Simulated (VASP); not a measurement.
# AcTe3 (I4/mmm) in VASP: notebook

The runs below take AcTe3 through single point, with PBEsol.

Everything below comes from runs of VASP 6.6.1. Logs are shortened: lines on timing, memory, paths and dates and some standing lists are left out, and cuts for length are marked.

### 1 The cell of the first run

The structure is tetragonal, space group I4/mmm (No. 139). The conventional cell has a = 4.797 Å, b = 4.797 Å, c = 12.196 Å, α = 90.00°, β = 90.00°, γ = 90.00°. Ac (site symmetry 4/mmm) has 12 Te at 3.39 to 3.88 Å within 4.5 Å. Within 4.5 Å of Te (site symmetry -4m2) lie 8 Te at 3.39 to 3.88 Å and 4 Ac at 3.88 Å. Te (site symmetry 4/mmm) has 4 Ac at 3.39 Å and 8 Te at 3.88 Å within 4.5 Å.

### 2 Single point, PBEsol

INCAR reads:

```
  ALGO = Normal
  EDIFF = 1E-7
  ENCUT = 520
  GGA = PS
  ISIF = 2
  ISMEAR = 0
  LASPH = T
  LCHARG = F
  LREAL = F
  LWAVE = F
  NBANDS = 22
  NELM = 100
  PREC = Accurate
  SIGMA = 0.05
```

KPOINTS reads:

```
k-points
0
Gamma
  6 6 6
```

POSCAR reads:

```
AcTe3
1.0
   -2.3984506178      2.3984506178      6.0982227525
    2.3984506178     -2.3984506178      6.0982227525
    2.3984506178      2.3984506178     -6.0982227525
Ac Te
1 3
Direct
    0.0000000000      0.0000000000      0.0000000000
    0.7500000000      0.2500000000      0.5000000000
    0.2500000000      0.7500000000      0.5000000000
    0.5000000000      0.5000000000      0.0000000000
```

Potentials or basis: VASP PAW PBE potentials, release 64 (Ac, Te).

On the command line:

```
$ cat potpaw_PBE.64/Ac/POTCAR potpaw_PBE.64/Te/POTCAR > POTCAR
$ mpirun -np 1 vasp_std > vasp.out
```

OUTCAR:

```text
EDIFF = 1E-7
   ENCUT = 520
   GGA = PS
   ISIF = 2
   ISMEAR = 0
   LASPH = T
   LREAL = F
   NELM = 100
   PREC = Accurate

 ion  position               nearest neighbor table
   1  0.000  0.000  0.000-   4 3.39   4 3.39   4 3.39   4 3.39
   2  0.750  0.250  0.500-   3 3.39   3 3.39   3 3.39   3 3.39
   3  0.250  0.750  0.500-   2 3.39   2 3.39   2 3.39   2 3.39
   4  0.500  0.500  0.000-   1 3.39   1 3.39   1 3.39   1 3.39

  LATTYP: Found a body centered tetragonal cell.
 ALAT       =     4.7969012356
 C/A-ratio  =     2.5425675673

  Lattice vectors:

 A1 = (  -2.3984506178,   2.3984506178,   6.0982227525)
 A2 = (   2.3984506178,  -2.3984506178,   6.0982227525)
 A3 = (   2.3984506178,   2.3984506178,  -6.0982227525)

Analysis of symmetry for initial positions (statically):
=====================================================================
 Subroutine PRICEL returns:
 Original cell was already a primitive cell.

 Routine SETGRP: Setting up the symmetry group for a
 body centered tetragonal supercell.

 Subroutine GETGRP returns: Found 16 space group operations
 (whereof 16 operations were pure point group operations)
 out of a pool of 16 trial point group operations.

The static configuration has the point symmetry D_4h.

Analysis of symmetry for dynamics (positions and initial velocities):
=====================================================================
 Subroutine PRICEL returns:
 Original cell was already a primitive cell.

 Routine SETGRP: Setting up the symmetry group for a
 body centered tetragonal supercell.

 Subroutine GETGRP returns: Found 16 space group operations
 (whereof 16 operations were pure point group operations)
 out of a pool of 16 trial point group operations.

The dynamic configuration has the point symmetry D_4h.

 Subroutine INISYM returns: Found 16 space group operations
 (whereof 16 operations are pure point group operations),
 and found     1 'primitive' translations

----------------------------------------------------------------------------------------

                                     Primitive cell

  volume of cell :     140.3217

  direct lattice vectors                    reciprocal lattice vectors
    -2.398450618  2.398450618  6.098222752     0.000000000  0.208467915  0.081991101
     2.398450618 -2.398450618  6.098222752     0.208467915  0.000000000  0.081991101
     2.398450618  2.398450618 -6.098222752     0.208467915  0.208467915  0.000000000

  length of vectors
     6.978069323  6.978069323  6.978069323     0.224012081  0.224012081  0.294818153

  position of ions in fractional coordinates (direct lattice)
     0.000000000  0.000000000  0.000000000
     0.750000000  0.250000000  0.500000000
     0.250000000  0.750000000  0.500000000
     0.500000000  0.500000000  0.000000000

  ion indices of the primitive-cell ions
   primitive index   ion index
                 1           1
                 2           2
                 3           3
                 4           4

----------------------------------------------------------------------------------------

 KPOINTS: k-points

Automatic generation of k-mesh.
 Grid dimensions read from file:
 generate k-points for:    6    6    6

 Generating k-lattice:

  Cartesian coordinates                     Fractional coordinates (reciprocal lattice)
     0.000000000  0.034744653  0.013665184     0.166666667  0.000000000  0.000000000
     0.034744653  0.000000000  0.013665184     0.000000000  0.166666667  0.000000000
     0.034744653  0.034744653  0.000000000     0.000000000  0.000000000  0.166666667

  Length of vectors
     0.037335347  0.037335347  0.049136359

  Shift w.r.t. Gamma in fractional coordinates (k-lattice)
     0.000000000  0.000000000  0.000000000

 Subroutine IBZKPT returns following result:
 ===========================================

 Found     30 irreducible k-points:

 Following reciprocal coordinates:
            Coordinates               Weight
  0.000000  0.000000  0.000000      1.000000
  0.166667 -0.000000  0.000000      8.000000
  0.333333 -0.000000  0.000000      8.000000
  0.500000 -0.000000  0.000000      4.000000
  0.166667  0.166667  0.000000      8.000000
  0.333333  0.166667  0.000000     16.000000
[... 16 lines left out ...]
 -0.333333 -0.333333  0.166667      8.000000
 -0.166667 -0.333333  0.166667      8.000000
 [... further k-points ...]
   k-points           NKPTS =     30   k-points in BZ     NKDIM =     30   number of bands    NBANDS=     22
   number of dos      NEDOS =    301   number of ions     NIONS =      4
   total plane-waves  NPLWV = 157464
   dimension x,y,z NGX =    54 NGY =   54 NGZ =   54
   dimension x,y,z NGXF=   108 NGYF=  108 NGZF=  108
   ions per type =               1   3
   NGX,Y,Z   is equivalent  to a cutoff of  12.86, 12.86, 12.86 a.u.
   NGXF,Y,Z  is equivalent  to a cutoff of  25.73, 25.73, 25.73 a.u.
 SYSTEM =  unknown system
   PREC   = accura    normal or accurate (medium, high low for compatibility)
   ISTART =      0    job   : 0-new  1-cont  2-samecut
   ICHARG =      2    charge: 1-file 2-atom 10-const
   ISPIN  =      1    spin polarized calculation?
   LNONCOLLINEAR =      F non collinear calculations
   LSORBIT =      F    spin-orbit coupling
   LASPH  =      T    aspherical Exc in radial PAW
   ENCUT  =  520.0 eV  38.22 Ry    6.18 a.u.  12.97 12.97 12.97*2*pi/ulx,y,z
   NELM   =    100;   NELMIN=  2; NELMDL= -5     # of ELM steps
   EDIFF  = 0.1E-06   stopping-criterion for ELM
   LREAL  =      F    real-space projection
   EDIFFG = 0.1E-05   stopping-criterion for IOM
   NSW    =      0    number of steps for IOM
   IBRION =     -1    ionic relax: 0-MD 1-quasi-New 2-CG
   NFREE  =      0    steps in history (QN), initial steepest desc. (CG)
   ISIF   =      2    stress and relaxation
   ISYM   =      2    0-nonsym 1-usesym 2-fastsym
   POTIM  = 0.5000    time-step for ionic-motion
   TEBEG  =    0.0;   TEEND  =   0.0 temperature during run
   PSTRESS=    0.0 pullay stress
   NELECT =      29.0000    total number of electrons
   NUPDOWN=      -1.0000    fix difference up-down
   EMIN   =  10.00;   EMAX   =-10.00  energy-range for DOS
   EFERMI =   0.00;   METHOD = LEGACY
   ISMEAR =     0;   SIGMA  =   0.05  broadening in eV -4-tet -1-fermi 0-gaus
   EFERMI_NEDOS =   21; number of points for ismear=-14 and -15
   IALGO  =     38    algorithm
   IMIX   =      4    mixing-type and parameters
     AMIX     =   0.40;   BMIX     =  1.00
     AMIX_MAG =   1.60;   BMIX_MAG =  1.00
  volume/ion in A,a.u.               =      35.08       236.73
  Fermi-wavevector in a.u.,A,eV,Ry     =   0.967905  1.829074 12.746473  0.936839
  Thomas-Fermi vector in A             =   2.097829
   LORBIT       =      0    0 simple, 1 ext, 2 COOP (PROOUT), +10 PAW based schemes
   GGA     = PS    functional components
   LHFCALC =     F    Hartree Fock is set to
   AEXX    =    0.0000 exact exchange contribution
   IVDW    =     0    specifies the selected vdW correction
   LEPSILON=     F    determine dielectric tensor
   LRPA    =     F    only Hartree local field effects (RPA)
 non-spin polarized calculation
 Gauss-broadening in eV      SIGMA  =   0.05
  energy-cutoff  :      520.00
  volume of cell :      140.32
 maximum number of plane-waves:      3814
 NGX is ok and might be reduce to    54
   NGX = 25   NGY = 25   NGZ = 25

 number of electron      29.0000000 magnetization

 Free energy of the ion-electron system (eV)
  ---------------------------------------------------
  ext. energy  EPLUGINS =         0.00000000
  ---------------------------------------------------
  free energy    TOTEN  =       -18.39457773 eV

  energy without entropy =      -18.39083865  energy(sigma->0) =      -18.39270819

 E-fermi :   6.2672     XC(G=0):  -9.5631

 val. band max:        6.1930860353   @ k =  -0.3333   0.3333   0.1667
 cond. band min:       6.2693151559   @ k =   0.1667   0.1667   0.0000
 fundamental gap:      0.0762291206
 Fermi energy:         6.2671594778

 k-point     1 :       0.0000    0.0000    0.0000
  band No.  band energies     occupation
      1     -29.6719      2.00000
      2      -9.3520      2.00000
      3      -9.3079      2.00000
      4      -9.3079      2.00000
      5      -6.0815      2.00000
      6      -4.2754      2.00000
[... 14 lines left out ...]
     21       9.3997      0.00000
     22       9.3997      0.00000

 k-point     2 :       0.1667   -0.0000    0.0000
  band No.  band energies     occupation
      1     -29.6713      2.00000
      2      -9.3795      2.00000
      3      -9.3504      2.00000
      4      -9.2991      2.00000
      5      -5.8941      2.00000
      6      -4.1961      2.00000
[... 14 lines left out ...]
     21       9.1436      0.00000
     22       9.3021      0.00000

 k-point     3 :       0.3333   -0.0000    0.0000
  band No.  band energies     occupation
      1     -29.6699      2.00000
      2      -9.5107      2.00000
      3      -9.3472      2.00000
      4      -9.2815      2.00000
      5      -5.4105      2.00000
      6      -4.1233      2.00000
[... 14 lines left out ...]
     21      10.2472      0.00000
     22      10.3691      0.00000
[... 476 lines left out ...]
 k-point    23 :      -0.3333   -0.3333    0.1667
  band No.  band energies     occupation
      1     -29.6705      2.00000
      2      -9.3864      2.00000
      3      -9.3698      2.00000
      4      -9.3463      2.00000
      5      -5.5457      2.00000
      6      -4.3627      2.00000
[... 14 lines left out ...]
     21       9.2919      0.00000
     22      10.4069      0.00000

 k-point    24 :      -0.1667   -0.3333    0.1667
  band No.  band energies     occupation
      1     -29.6712      2.00000
      2      -9.3836      2.00000
      3      -9.3677      2.00000
      4      -9.2998      2.00000
      5      -5.7585      2.00000
      6      -4.3466      2.00000
[... 14 lines left out ...]
     21       9.1258      0.00000
     22       9.3649      0.00000

 [... further k-points ...]

------------------------ aborting loop because EDIFF is reached ----------------------------------------

  FORCE on cell =-STRESS in cart. coord.  units (eV):
  Direction    XX          YY          ZZ          XY          YZ          ZX
  --------------------------------------------------------------------------------------
  -------------------------------------------------------------------------------------
  Total       -5.1996429     -5.1996429     -4.4113289      0.0000000     -0.0000000      0.0000000
  in kB      -59.3689359    -59.3689359    -50.3680556      0.0000000     -0.0000000      0.0000000
  external PRESSURE =     -56.3686425 kB  Pullay stress =       0.0000000 kB

 VOLUME and BASIS-vectors are now :
 -----------------------------------------------------------------------------
  energy-cutoff  :      520.00
  volume of cell :      140.32
      direct lattice vectors                 reciprocal lattice vectors
    -2.398450618  2.398450618  6.098222752     0.000000000  0.208467915  0.081991101
     2.398450618 -2.398450618  6.098222752     0.208467915  0.000000000  0.081991101
     2.398450618  2.398450618 -6.098222752     0.208467915  0.208467915  0.000000000

 POSITION                                       TOTAL-FORCE (eV/Angst)
 -----------------------------------------------------------------------------------
      0.00000      0.00000      0.00000         0.000000     -0.000000      0.000000
      0.00000      2.39845      3.04911         0.000000      0.000000     -0.000000
      2.39845      0.00000      3.04911        -0.000000     -0.000000      0.000000
      0.00000      0.00000      6.09822         0.000000     -0.000000      0.000000
 -----------------------------------------------------------------------------------
    total drift:                               -0.000000      0.000000      0.000000

  FREE ENERGIE OF THE ION-ELECTRON SYSTEM (eV)
  ---------------------------------------------------
  free  energy   TOTEN  =       -18.3945777276 eV

  energy  without entropy=      -18.3908386493  energy(sigma->0) =      -18.39270819
```

Wall time 3.8 min (1 thread of Intel Xeon Platinum 8488C (Sapphire Rapids), shared host); peak memory 0.44 GiB.

Results:

```
Free energy            : -18.3946 eV
Pressure               : -5.6 GPa
Band gap on the k mesh : zero (an odd number of electrons rules out a gap without spin polarisation)
```

Caveat: the cell stands under tension; the PAW data sets were made with another functional, which shifts forces and pressure a little; spin-orbit coupling is left out, which moves the levels of the heavy elements.

### 3 Single point, PBEsol

This run uses another cell than the first one, of 30.70 Å³/atom.

INCAR reads:

```
SYSTEM = AcTe3
PREC = Accurate ; ENCUT = 520
EDIFF = 1E-7 ; ISMEAR = 0
SIGMA = 0.05 ; LREAL = .False.
LASPH = .True. ; NELM = 100
ALGO = Fast ; ISIF = 2
LWAVE = .False. ; LCHARG = .False.
GGA = PS ; NBANDS = 22
```

KPOINTS reads:

```
Automatic mesh
0
Gamma
  10 10 10
  0 0 0
```

POSCAR reads:

```
AcTe3
1.0
   -2.3231572961      2.3231572961      5.6874247990
    2.3231572961     -2.3231572961      5.6874247990
    2.3231572961      2.3231572961     -5.6874247990
Ac Te
1 3
Direct
    0.0000000000      0.0000000000      0.0000000000
    0.7500000000      0.2500000000      0.5000000000
    0.2500000000      0.7500000000      0.5000000000
    0.5000000000      0.5000000000      0.0000000000
```

Potentials or basis: VASP PAW PBE potentials, release 64 (Ac, Te).

On the command line:

```
$ cat potpaw_PBE.64/Ac/POTCAR potpaw_PBE.64/Te/POTCAR > POTCAR
$ mpirun -np 1 vasp_std > vasp.out
```

OUTCAR:

```text
SYSTEM = AcTe3
   PREC = Accurate
   ENCUT = 520
   EDIFF = 1E-7
   ISMEAR = 0
   LREAL = .False.
   LASPH = .True.
   NELM = 100
   ISIF = 2
   GGA = PS

 ion  position               nearest neighbor table
   1  0.000  0.000  0.000-   4 3.29   4 3.29   4 3.29   4 3.29   3 3.67   2 3.67   3 3.67   3 3.67
                             2 3.67   2 3.67   3 3.67   2 3.67
   2  0.750  0.250  0.500-   3 3.29   3 3.29   3 3.29   3 3.29   4 3.67   1 3.67   4 3.67   1 3.67
                             4 3.67   4 3.67   1 3.67   1 3.67
   3  0.250  0.750  0.500-   2 3.29   2 3.29   2 3.29   2 3.29   4 3.67   1 3.67   4 3.67   4 3.67
                             1 3.67   1 3.67   4 3.67   1 3.67
   4  0.500  0.500  0.000-   1 3.29   1 3.29   1 3.29   1 3.29   3 3.67   2 3.67   3 3.67   2 3.67
[... 807 lines left out ...]
  Total       -0.3751086     -0.3751086     -0.3945891      0.0000000     -0.0000000      0.0000000
  in kB       -4.8947974     -4.8947974     -5.1489984      0.0000000     -0.0000000      0.0000000
  external PRESSURE =      -4.9795311 kB  Pullay stress =       0.0000000 kB

 VOLUME and BASIS-vectors are now :
 -----------------------------------------------------------------------------
  energy-cutoff  :      520.00
  volume of cell :      122.78
      direct lattice vectors                 reciprocal lattice vectors
    -2.323157296  2.323157296  5.687424799     0.000000000  0.215224342  0.087913250
     2.323157296 -2.323157296  5.687424799     0.215224342  0.000000000  0.087913250
     2.323157296  2.323157296 -5.687424799     0.215224342  0.215224342  0.000000000

 POSITION                                       TOTAL-FORCE (eV/Angst)
 -----------------------------------------------------------------------------------
      0.00000      0.00000      0.00000        -0.000000      0.000000     -0.000000
     -0.00000      2.32316      2.84371         0.000000      0.000000      0.000000
      2.32316     -0.00000      2.84371        -0.000000     -0.000000      0.000000
      0.00000      0.00000      5.68742        -0.000000      0.000000     -0.000000
 -----------------------------------------------------------------------------------
    total drift:                               -0.000000     -0.000000     -0.000000

  FREE ENERGIE OF THE ION-ELECTRON SYSTEM (eV)
  ---------------------------------------------------
  free  energy   TOTEN  =       -18.7795224327 eV

  energy  without entropy=      -18.7775022541  energy(sigma->0) =      -18.77851234
```

OSZICAR:

```text
N       E                     dE             d eps       ncg     rms          rms(c)
DAV:   1     0.215587771245E+03    0.21559E+03   -0.10596E+04  4488   0.111E+03
DAV:   2     0.919920525989E+01   -0.20639E+03   -0.20022E+03  4856   0.248E+02
DAV:   3    -0.174515487203E+02   -0.26651E+02   -0.25873E+02  6950   0.838E+01
[... 13 lines left out ...]
RMM:  17    -0.187795212237E+02   -0.89823E-07   -0.95164E-06  7764   0.117E-02    0.267E-03
RMM:  18    -0.187795219635E+02   -0.73975E-06   -0.51442E-06  6524   0.829E-03    0.278E-03
RMM:  19    -0.187795222381E+02   -0.27461E-06   -0.26648E-06  6035   0.534E-03    0.272E-03
RMM:  20    -0.187795223807E+02   -0.14263E-06   -0.13903E-06  5648   0.413E-03    0.260E-03
RMM:  21    -0.187795224819E+02   -0.10114E-06   -0.80288E-07  5213   0.335E-03    0.307E-03
RMM:  22    -0.187795224327E+02    0.49192E-07   -0.52590E-07  5218   0.352E-03
   1 F= -.18779522E+02 E0= -.18778512E+02  d E =-.202018E-02
```

stdout:

```text
POSCAR found type information on POSCAR AcTe
 POSCAR found :  2 types and       4 ions
 scaLAPACK will be used
[... 43 lines left out ...]
 num prob  num prob  num prob  num prob  num prob  num prob  num prob  num prob  num prob  num prob  num prob  num prob  num prob  num prob  num prob  num prob  num prob  num prob  num prob  num prob  num prob  num prob  num prob  num prob  num prob  num prob  num prob  num prob  num prob  num prob  num prob  num prob  num prob  num prob  num prob WARNING in EDDRMM: call to ZHEGV failed, returncode =   6  3     12
 num prob  num prob  num prob  num prob WARNING in EDDRMM: call to ZHEGV failed, returncode =   6  3     18
 num prob  num prob  num prob  num prob  num prob  num prob  num prob  num prob RMM:  22    -0.187795224327E+02    0.49192E-07   -0.52590E-07  5218   0.352E-03
```

Wall time 17 min (1 thread of Intel Xeon Platinum 8488C (Sapphire Rapids), shared host); peak memory 0.58 GiB.

What came out:

* Free energy: -18.7795 eV
* Pressure: -0.5 GPa
* Band gap on the k mesh: zero (an odd number of electrons rules out a gap without spin polarisation)

Caveat: the PAW data sets were made with another functional, which shifts forces and pressure a little; spin-orbit coupling is left out, which moves the levels of the heavy elements.

The gap in the log of VASP goes by the Fermi energy; the results here count the filled bands.